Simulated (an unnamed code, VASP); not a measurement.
# SnBi2Te4: VASP beside the unnamed code, part 3 of 3

One calculation is typed for both programs; each brings its own data sets and cutoff. How far apart do they land?

VASP 6.6.1 and the unnamed code.

So far. Step 7 (Side by side): The forces differ by 29 meV/Å r.m.s., which is 33.5 % of the r.m.s. force of 0.09 eV/Å (both taken over all components). A gap on the mesh is an upper bound, since the band edges may lie between its points; neither run holds spin-orbit coupling, which can move the band edges of a compound of Bi.

### Step 9. VASP: single point, PBEsol, spin-orbit coupling

Level of this step: PBEsol, spin-orbit coupling; plane waves and PAW (Te, Bi, Sn) (VASP).

A single point gives forces, pressure and levels at one fixed geometry, so differences don't come from the geometry; what else differs is listed under the comparison.

The input, INCAR:

```
SYSTEM = SnBi2Te4
PREC = Normal
ENCUT = 350
EDIFF = 1E-06
NELM = 120
ISMEAR = 0
SIGMA = 0.05
LREAL = .FALSE.
ALGO = Normal
GGA = PS
LNONCOLLINEAR = .TRUE.
MAGMOM = 0 0 0 0 0 0 0 0 0 0 0 0 0 0 0 0 0 0 0 0 0
NBANDS = 52
GGA_COMPAT = .FALSE.
LASPH = .TRUE.
LSORBIT = .TRUE.
LORBIT = 11
LWAVE = .FALSE.
LCHARG = .FALSE.
KPAR = 4
IDIPOL = 3
LDIPOL = .TRUE.
DIPOL = 0.5 0.5 0.5
LVHAR = .TRUE.
LVACPOTAV = .TRUE.
```

The input, POSCAR:

```
SnBi2Te4
1.0
    4.4390673410      0.0000000000      0.0000000000
   -2.2195336710      3.8443450870      0.0000000000
    0.0000000000      0.0000000000     26.2217464644
Te Bi Sn
4 2 1
Direct
    0.6666666670      0.3333333330      0.7139778610
    0.3333333330      0.6666666670      0.5709094190
    0.0000000000      0.0000000000      0.4290905810
    0.6666666670      0.3333333330      0.2860221390
    0.0000000000      0.0000000000      0.6493906070
    0.3333333330      0.6666666670      0.3506093930
    0.6666666670      0.3333333330      0.5000000000
```

The input, KPOINTS:

```
Automatic mesh
0
Gamma
9 9 1
0 0 0
```

The projector-augmented-wave data sets are Te, Bi and Sn (PBE family, release 64).

The run is started by

```sh
> mpirun -np 4 vasp_ncl
```

Numbers of over 12 decimals in the logs are rounded to 6 here.

Output:

```text
[banner, memory and clock lines left out]
running    4 mpi-ranks, on    1 nodes
[...]
[... a notice as in an earlier step ...]

 LDA part: xc-table for (Slater+PW92), standard interpolation
 POSCAR, INCAR and KPOINTS ok, starting setup
[...]
entering main loop
       N       E                     dE             d eps       ncg     rms          rms(c)
DAV:   1     0.194687233757E+03    0.19469E+03   -0.97973E+03  1272   0.788E+02
DAV:   2    -0.441190309149E+01   -0.19910E+03   -0.19273E+03  1704   0.156E+02
DAV:   3    -0.285632260372E+02   -0.24151E+02   -0.23753E+02  1500   0.580E+01
DAV:   4    -0.300186822324E+02   -0.14555E+01   -0.14487E+01  1904   0.152E+01
[...]
DAV:  23    -0.297429512152E+02   -0.13610E-05   -0.12973E-08   708   0.372E-04    0.200E-04
DAV:  24    -0.297429523479E+02   -0.11327E-05   -0.18366E-08   776   0.344E-04    0.117E-04
DAV:  25    -0.297429525587E+02   -0.21076E-06   -0.42420E-09   708   0.173E-04
 [... a notice as in an earlier step ...]

   1 F= -.29742953E+02 E0= -.29742925E+02  d E =-.550537E-04  mag=    -0.0000    -0.0000     0.0000
```

OUTCAR, selected parts (step 9):

```text
  Total       -2.0412654     -2.0412654     -1.4204721      0.0000000     -0.0000000      0.0000000
  in kB       -7.3086026     -7.3086026     -5.0858974      0.0000000     -0.0000000      0.0000000
  external PRESSURE =      -6.5677008 kB  Pullay stress =       0.0000000 kB

 POSITION                                       TOTAL-FORCE (eV/Angst)
 -----------------------------------------------------------------------------------
      2.21953      1.28145     18.72175        -0.000000      0.000000     -0.083654
     -0.00000      2.56290     14.97024        -0.000000      0.000000     -0.039618
      0.00000      0.00000     11.25150         0.000000     -0.000000      0.039618
      2.21953      1.28145      7.50000         0.000000      0.000000      0.083654
      0.00000      0.00000     17.02816        -0.000000     -0.000000     -0.042006
     -0.00000      2.56290      9.19359        -0.000000      0.000000      0.042006
      2.21953      1.28145     13.11087         0.000000      0.000000      0.000000
 -----------------------------------------------------------------------------------
    total drift:                                0.000002     -0.000001      0.000092

  FREE ENERGIE OF THE ION-ELECTRON SYSTEM (eV)
  ---------------------------------------------------
  free  energy   TOTEN  =       -29.7429525587 eV

  energy  without entropy=      -29.7428975050  energy(sigma->0) =      -29.74292503

 magnetization (x)
# of ion       s       p       d       tot
------------------------------------------
    1       -0.000   0.000   0.000  -0.000
    2        0.000   0.000   0.000   0.000
    3        0.000   0.000   0.000   0.000
    4        0.000   0.000   0.000   0.000
    5        0.000   0.000   0.000   0.000
    6        0.000   0.000   0.000   0.000
    7        0.000   0.000   0.000   0.000
--------------------------------------------------
tot          0.000   0.000   0.000   0.000

 magnetization (y)
# of ion       s       p       d       tot
------------------------------------------
    1       -0.000  -0.000   0.000  -0.000
    2        0.000   0.000   0.000   0.000
    3        0.000   0.000   0.000   0.000
    4        0.000   0.000   0.000   0.000
    5       -0.000   0.000   0.000  -0.000
    6       -0.000   0.000   0.000   0.000
    7        0.000   0.000  -0.000  -0.000
--------------------------------------------------
tot         -0.000   0.000   0.000   0.000

 magnetization (z)
# of ion       s       p       d       tot
------------------------------------------
    1        0.000   0.000   0.000   0.000
    2       -0.000   0.000   0.000   0.000
    3        0.000   0.000   0.000   0.000
    4        0.000   0.000   0.000   0.000
    5        0.000  -0.000  -0.000  -0.000
    6        0.000   0.000   0.000   0.000
    7       -0.000   0.000   0.000  -0.000
--------------------------------------------------
tot          0.000   0.000   0.000   0.000

[... 1 part as in an earlier step ...]

[... 2 further parts left out ...]
[key lines of the parts left out:]
E-fermi :   0.3478
```

VASP adds spin-orbit coupling inside the spheres on scalar-relativistic partial waves, which describe the 6p1/2 states imperfectly, so such gaps can be off by a tenth of an eV or more.

### Step 10. The unnamed code: single point, PBEsol, spin-orbit coupling

The same cell, functional, mesh and smearing now go to the unnamed code, which takes its cutoff from its data sets.

The input, input.yaml:

```yaml
crystal:
  lattice:
    - [4.439067341, 0.0, 0.0]
    - [-2.219533671, 3.844345087, 0.0]
    - [0.0, 0.0, 26.2217464644]
  atoms:
    - { symbol: Te, position: [0.666666667, 0.333333333, 0.713977861] }
    - { symbol: Te, position: [0.333333333, 0.666666667, 0.570909419] }
    - { symbol: Te, position: [0.0, 0.0, 0.429090581] }
    - { symbol: Te, position: [0.666666667, 0.333333333, 0.286022139] }
    - { symbol: Bi, position: [0.0, 0.0, 0.649390607] }
    - { symbol: Bi, position: [0.333333333, 0.666666667, 0.350609393] }
    - { symbol: Sn, position: [0.666666667, 0.333333333, 0.5] }
hamiltonian:
  xc: pbesol
  pseudopotentials: { kind: paw_fr }
magnetization:
  noncollinear: true
  spin_orbit: true
kpoints:
  mp_grid: { grid: [9, 9, 1] }
scf:
  occupations: { method: gaussian, width: 0.05 }
  n_extra_bands: 10
efield:
  axis: 3
  dipole_correction: true
  ramp_width: 0.04
output:
  forces: true
  eigenvalues: true
```

The run is started by

```sh
> dft run input.yaml --threads 4 --pin off --max-ram 9216MiB --backend cpu --events-out ev --progress --plain --runs-dir out
```

Output:

```text
[...]
non-collinear run that drives no moment, with spin-orbit: no starting moment large enough to seed its density (crystal.atoms[].spin), no starting occupations that ask for one, no magnetisation constraint and no magnetic field, so the semilocal B_xc is pinned to zero
Crystal: 7 atoms, lattice volume = 447.482 Å³
[...]
k-point 1: bands = [... 104 lower, 1.8039, 1.8039, 1.9498, 1.9498, 2.5418, 2.5418, 3.0532, 3.0532, ... 6 higher]
  k-point 2: bands = [... 104 lower, 1.5196, 1.5196, 2.0845, 2.0845, 2.9219, 2.9219, 3.3391, 3.3391, ... 6 higher]
  k-point 11: bands = [... 104 lower, 1.2238, 1.2238, 1.8753, 1.8753, 3.5453, 3.5453, 3.8211, 3.8211, ... 6 higher]
[key lines of the parts left out:]
SCF converged after 12 iterations
Magnetization: |M| = 0.0000 μB,  M = (+0.0000, +0.0000, +0.0000) μB
Free energy (F): -58135.463302 eV
Fermi energy:    2.199658 eV
Dipole field:    D = 0.000013 V/Å  (p = 0.000031 e·Å, saw-weighted, corrected)
Work function:   Φ+ = 5.0047 eV   Φ− = 5.0050 eV
```

It took 69 s on 4 threads of Arm Neoverse V2, shared host; peak memory 4.3 GiB; 4.4 min of CPU time.

### Step 11. Comparison

What differs besides the data sets and the points named for the pairs above, as far as they apply: spin-orbit coupling enters by fully relativistic files in the unnamed code and inside the spheres in VASP; the data sets hold 108 valence electrons in the unnamed code (fully relativistic PAW (standard-fr) files) and 38 in VASP. Total energies have different zeros and are not compared.

Both answers:

| quantity | unnamed code | VASP | difference |
| --- | --- | --- | --- |
| gap on the k mesh (eV) | 0.101 | 0.184 | -0.084 |

Forces (eV/Å; atoms numbered as in POSCAR):

| atom | unnamed code x, y, z | VASP x, y, z |
| --- | --- | --- |
| Te1 | 0.000, 0.000, -0.100 | 0.000, 0.000, -0.084 |
| Te2 | 0.000, 0.000, -0.069 | 0.000, 0.000, -0.040 |
| Te3 | 0.000, 0.000, 0.069 | 0.000, 0.000, 0.040 |
| Te4 | 0.000, 0.000, 0.100 | 0.000, 0.000, 0.084 |
| Bi5 | 0.000, 0.000, -0.008 | 0.000, 0.000, -0.042 |
| Bi6 | 0.000, 0.000, 0.008 | 0.000, 0.000, 0.042 |
| Sn7 | 0.000, 0.000, 0.000 | 0.000, 0.000, 0.000 |

The forces differ by 15 meV/Å r.m.s., which is 46.6 % of the r.m.s. force of 0.03 eV/Å (both taken over all components). A gap on the mesh is an upper bound, since the band edges may lie between its points.

### Step 12. Further runs

Further runs change the set-up of one program: the unnamed code's method, potentials or start, or VASP's data sets, cutoff or form of LDA. The table gives the unnamed code less VASP for each quantity, since a change that brings one quantity closer may part another.

| run | r.m.s. force difference (meV/Å) | gap on the k mesh (eV) |
| --- | --- | --- |
| as above | 15 | -0.084 |
| cores kept as stored | 14 | -0.084 |
| unnamed code's larger PAW set (cutoff 770 eV) | 15 | -0.084 |
| norm-conserving potentials (cutoff 1088 eV) | 12 | -0.084 |

Wall times of the further runs, in the table's order: the unnamed code 61 s, the unnamed code 3.7 min and the unnamed code 3.9 min, on 4 threads of Arm Neoverse V2, shared host.

### Step 13. Outcome

| Property | Result |
| --- | --- |
| r.m.s. force difference (single point, PBEsol) | 12 meV/Å |
| r.m.s. force difference (single point, LDA) | 29 meV/Å |
| r.m.s. force difference (single point, PBEsol, spin-orbit coupling) | 15 meV/Å |
| difference in gap on the k mesh (single point, PBEsol, spin-orbit coupling) | -0.084 eV |

The r.m.s. force difference is 29 meV/Å (single point, LDA), beyond the 12 meV/Å picked in this series as the mark of a large difference. Single point, LDA, norm-conserving potentials (cutoff 1120 eV): the difference in gap on the k mesh goes from 0.0060 to 0.0041 eV. By the marks of this series, far apart in the single point, PBEsol, spin-orbit coupling pair: the r.m.s. force difference, 15 meV/Å and the difference in gap on the k mesh, -0.084 eV. For single point, PBEsol, spin-orbit coupling, no further run moves any of the tabulated differences by more than a quarter of its size. 1 further run of this series is not shown here. How closely two codes agree says nothing of how well the functional describes the real material.

[Lines on the potential files, build, host, timing and source positions are cut from VASP's logs without a mark.]

[Logs are printed without paths, hosts, clocks, repeated set-up lines and the standing remarks that a program may print on its own settings, such as how far it seeks lower states.]

[Hosts, paths, dates, database ids (printed as entryN), source tags and the programs' standing remarks are cut or masked in the printed files.]
